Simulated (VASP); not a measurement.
# Fe3Ge (I4/mmm) in VASP: single point with LDA

Aim: the single point of Fe3Ge with LDA.

Program: VASP 6.6.1. These are calculated values, not measurements. Logs are shortened: lines on timing, memory, paths and dates and some standing lists are left out, and cuts for length are marked.

## Step 1: The cell of the first run

Symmetry: I4/mmm, No. 139, tetragonal system. The conventional cell has a = 3.904 Å, b = 3.904 Å, c = 6.239 Å, α = 90.00°, β = 90.00°, γ = 90.00°. Within 3.3 Å of Fe (site symmetry 4/mmm) lie 8 Fe at 2.50 Å and 6 Ge at 2.76 to 3.12 Å. Within 3.3 Å of Fe (site symmetry -4m2) lie 10 Fe at 2.50 to 3.12 Å and 4 Ge at 2.50 Å. Ge (site symmetry 4/mmm) has 14 Fe at 2.50 to 3.12 Å within 3.3 Å.

## Step 2: Single point, LDA, collinear spin, ferromagnetic start

The input, INCAR:

```
SYSTEM = Fe3Ge
PREC = Accurate ; ENCUT = 520
EDIFF = 1E-7 ; ISMEAR = -1
SIGMA = 0.05 ; LREAL = .FALSE.
LASPH = .TRUE. ; NELM = 150
ALGO = Normal ; ISIF = 2
LWAVE = .FALSE. ; LCHARG = .TRUE.
ISPIN = 2 ; MAGMOM = 2.8 2.8 2.8 0
LORBIT = 11 ; LMAXMIX = 4
GGA = CA ; LELF = .TRUE.
LVHAR = .TRUE. ; NBANDS = 31
```

The input, KPOINTS:

```
regular mesh
0
G
  12 12 12
  0 0 0
```

The input, POSCAR:

```
Fe3Ge
1.0
    0.0000000000      2.7607910000      3.1196930000
    2.7607910000      0.0000000000      3.1196930000
    2.7607910000      2.7607910000      0.0000000000
Fe Ge
3 1
Direct
    0.5000000000      0.5000000000      0.5000000000
    0.2500000000      0.2500000000      0.2500000000
    0.7500000000      0.7500000000      0.7500000000
    0.0000000000      0.0000000000      0.0000000000
```

Potentials or basis: VASP PAW LDA potentials, release 64 (Fe, Ge_d).

Launch:

```bash
cat potpaw_LDA.64/Fe/POTCAR potpaw_LDA.64/Ge_d/POTCAR > POTCAR
mpirun -np 1 vasp_std > vasp.out
```

OUTCAR:

```text
SYSTEM = Fe3Ge
   PREC = Accurate
   ENCUT = 520
   EDIFF = 1E-7
   ISMEAR = -1
   LREAL = .FALSE.
   LASPH = .TRUE.
   NELM = 150
   ISIF = 2
   ISPIN = 2
   LORBIT = 11
   GGA = CA

 ion  position               nearest neighbor table
   1  0.500  0.500  0.500-   2 2.50   2 2.50   2 2.50   2 2.50   3 2.50   3 2.50   3 2.50   3 2.50
                             4 2.76   4 2.76   4 2.76   4 2.76
   2  0.250  0.250  0.250-   4 2.50   4 2.50   4 2.50   1 2.50   4 2.50   1 2.50   1 2.50   1 2.50
                             3 2.76   3 2.76   3 2.76   3 2.76   3 3.12   3 3.12
   3  0.750  0.750  0.750-   1 2.50   1 2.50   1 2.50   1 2.50   4 2.50   4 2.50   4 2.50   4 2.50
                             2 2.76   2 2.76   2 2.76   2 2.76   2 3.12   2 3.12
   4  0.000  0.000  0.000-   3 2.50   3 2.50   3 2.50   2 2.50   3 2.50   2 2.50   2 2.50   2 2.50
                             1 2.76   1 2.76   1 2.76   1 2.76

  LATTYP: Found a body centered tetragonal cell.
 ALAT       =     3.9043480751
 C/A-ratio  =     1.5980609003

  Lattice vectors:

 A1 = (  -2.7607910000,   0.0000000000,   3.1196930000)
 A2 = (   2.7607910000,   0.0000000000,   3.1196930000)
 A3 = (   0.0000000000,   2.7607910000,  -3.1196930000)

Analysis of symmetry for initial positions (statically):
=====================================================================
 Subroutine PRICEL returns:
 Original cell was already a primitive cell.

 Routine SETGRP: Setting up the symmetry group for a
 body centered tetragonal supercell.

 Subroutine GETGRP returns: Found 16 space group operations
 (whereof 16 operations were pure point group operations)
 out of a pool of 16 trial point group operations.

The static configuration has the point symmetry D_4h.

Analysis of symmetry for dynamics (positions and initial velocities):
=====================================================================
 Subroutine PRICEL returns:
 Original cell was already a primitive cell.

 Routine SETGRP: Setting up the symmetry group for a
 body centered tetragonal supercell.

 Subroutine GETGRP returns: Found 16 space group operations
 (whereof 16 operations were pure point group operations)
 out of a pool of 16 trial point group operations.

The dynamic configuration has the point symmetry D_4h.

Analysis of structural, dynamic, and magnetic symmetry:
=====================================================================
 Subroutine PRICEL returns:
 Original cell was already a primitive cell.

 Routine SETGRP: Setting up the symmetry group for a
 body centered tetragonal supercell.

 Subroutine GETGRP returns: Found 16 space group operations
 (whereof 16 operations were pure point group operations)
 out of a pool of 16 trial point group operations.

[... 133 lines left out ...]
   LEPSILON=     F    determine dielectric tensor
   LRPA    =     F    only Hartree local field effects (RPA)
 spin polarized calculation
  energy-cutoff  :      520.00
  volume of cell :       47.56
 maximum number of plane-waves:      1302
   NGX = 15   NGY = 15   NGZ = 15

 number of electron      38.0000007 magnetization       5.5052490

 Free energy of the ion-electron system (eV)
  ---------------------------------------------------
  ext. energy  EPLUGINS =         0.00000000
  ---------------------------------------------------
  free energy    TOTEN  =       -33.35553304 eV

  energy without entropy =      -33.32810237  energy(sigma->0) =      -33.34181770

 E-fermi :   7.1577     XC(G=0): -13.4047

 val. band max:        7.1557287558   @ k =  -0.4167   0.0833   0.5000
 cond. band min:       7.1580214786   @ k =   0.5000   0.4167   0.0000
 fundamental gap:      0.0022927228
 Fermi energy:         7.1576676256

 spin component 1

 k-point     1 :       0.0000    0.0000    0.0000
  band No.  band energies     occupation
      1     -17.4670      1.00000
      2     -17.4670      1.00000
      3     -17.4632      1.00000
      4     -17.4441      1.00000
      5     -17.4419      1.00000
      6      -4.7368      1.00000
[... 805 lines left out ...]
     30      18.1677      0.00000
     31      18.9654      0.00000

 [... further k-points ...]

 spin component 2

 k-point     1 :       0.0000    0.0000    0.0000
  band No.  band energies     occupation
      1     -17.4758      1.00000
      2     -17.4748      1.00000
      3     -17.4748      1.00000
      4     -17.4593      1.00000
      5     -17.4528      1.00000
      6      -4.6174      1.00000
[... 805 lines left out ...]
     30      18.7059      0.00000
     31      19.4870      0.00000

 [... further k-points ...]

------------------------ aborting loop because EDIFF is reached ----------------------------------------

  FORCE on cell =-STRESS in cart. coord.  units (eV):
  Direction    XX          YY          ZZ          XY          YZ          ZX
  --------------------------------------------------------------------------------------
  -------------------------------------------------------------------------------------
  Total       -4.8246921     -4.8246921     -5.8410481      0.0000000      0.0000000      0.0000000
  in kB     -162.5441218   -162.5441218   -196.7852075      0.0000000      0.0000000      0.0000000
  external PRESSURE =    -173.9578170 kB  Pullay stress =       0.0000000 kB

 VOLUME and BASIS-vectors are now :
 -----------------------------------------------------------------------------
  energy-cutoff  :      520.00
  volume of cell :       47.56
      direct lattice vectors                 reciprocal lattice vectors
     0.000000000  2.760791000  3.119693000    -0.181107516  0.181107516  0.160272181
     2.760791000  0.000000000  3.119693000     0.181107516 -0.181107516  0.160272181
     2.760791000  2.760791000  0.000000000     0.181107516  0.181107516 -0.160272181

 POSITION                                       TOTAL-FORCE (eV/Angst)
 -----------------------------------------------------------------------------------
      2.76079      2.76079      3.11969         0.000000      0.000000      0.000000
      1.38040      1.38040      1.55985         0.000000      0.000000     -0.000000
      4.14119      4.14119      4.67954        -0.000000     -0.000000      0.000000
      0.00000      0.00000      0.00000         0.000000      0.000000      0.000000
 -----------------------------------------------------------------------------------
    total drift:                                0.000000     -0.000000      0.000000

  FREE ENERGIE OF THE ION-ELECTRON SYSTEM (eV)
  ---------------------------------------------------
  free  energy   TOTEN  =       -33.3555330362 eV

  energy  without entropy=      -33.3281023684  energy(sigma->0) =      -33.34181770

 total charge

# of ion       s       p       d       tot
------------------------------------------
    1        0.455   0.500   6.265   7.220
    2        0.413   0.503   6.423   7.339
    3        0.413   0.503   6.423   7.339
    4        1.077   1.298  10.123  12.499
--------------------------------------------------
tot          2.359   2.805  29.234  34.398

 magnetization (x)

# of ion       s       p       d       tot
------------------------------------------
    1       -0.006  -0.016   2.458   2.437
    2       -0.005  -0.016   1.561   1.541
    3       -0.005  -0.016   1.561   1.541
    4        0.000  -0.057  -0.005  -0.062
--------------------------------------------------
tot         -0.015  -0.104   5.575   5.456
```

OSZICAR:

```text
N       E                     dE             d eps       ncg     rms          rms(c)
DAV:   1     0.303812318512E+03    0.30381E+03   -0.16063E+04 22468   0.261E+03
DAV:   2     0.509554794354E+01   -0.29872E+03   -0.27933E+03 20212   0.517E+02
DAV:   3    -0.348991150470E+02   -0.39995E+02   -0.38035E+02 21857   0.154E+02
DAV:   4    -0.363911119811E+02   -0.14920E+01   -0.14888E+01 23490   0.356E+01
DAV:   5    -0.364129568492E+02   -0.21845E-01   -0.21844E-01 23031   0.411E+00    0.200E+01
DAV:   6    -0.346915431797E+02    0.17214E+01   -0.21815E+01 24181   0.680E+01    0.132E+01
DAV:   7    -0.335175403568E+02    0.11740E+01   -0.45654E+00 22656   0.382E+01    0.805E+00
DAV:   8    -0.336748394743E+02   -0.15730E+00   -0.17985E+00 27590   0.227E+01    0.824E+00
DAV:   9    -0.333829528218E+02    0.29189E+00   -0.67038E-01 26097   0.153E+01    0.239E+00
DAV:  10    -0.333588657953E+02    0.24087E-01   -0.63133E-02 28348   0.343E+00    0.733E-01
DAV:  11    -0.333557628879E+02    0.31029E-02   -0.69734E-03 29476   0.920E-01    0.274E-01
DAV:  12    -0.333556128554E+02    0.15003E-03   -0.10384E-03 26997   0.387E-01    0.186E-01
DAV:  13    -0.333555334906E+02    0.79365E-04   -0.25107E-04 23057   0.270E-01    0.459E-02
DAV:  14    -0.333555335583E+02   -0.67681E-07   -0.28466E-05 27885   0.574E-02    0.284E-02
DAV:  15    -0.333555331726E+02    0.38567E-06   -0.40815E-06 27790   0.252E-02    0.113E-02
DAV:  16    -0.333555330604E+02    0.11226E-06   -0.12089E-06 22987   0.150E-02    0.420E-03
DAV:  17    -0.333555330362E+02    0.24184E-07   -0.85640E-08 12283   0.515E-03
   1 F= -.33355533E+02 E0= -.33341818E+02  d E =-.274307E-01  mag=     5.5051
```

Wall time 4.8 min (1 thread of AMD EPYC 9R45 (Zen 5), shared host); peak memory 0.4 GiB.

Results:

* Free energy: -33.3555 eV
* Pressure: -17.4 GPa
* Net moment: 5.51 μB per cell
* Site moments: Fe +2.44, +1.54 (each value once); Ge -0.06 μB
* Valence electrons inside the program's atomic spheres: Fe 7.22, 7.34 (each value once); Ge 12.50

Stress tensor (GPa, compression positive):
```
-16.25   0.00   0.00
  0.00 -16.25   0.00
  0.00   0.00 -19.68
```

Caveat: the cell stands under tension.
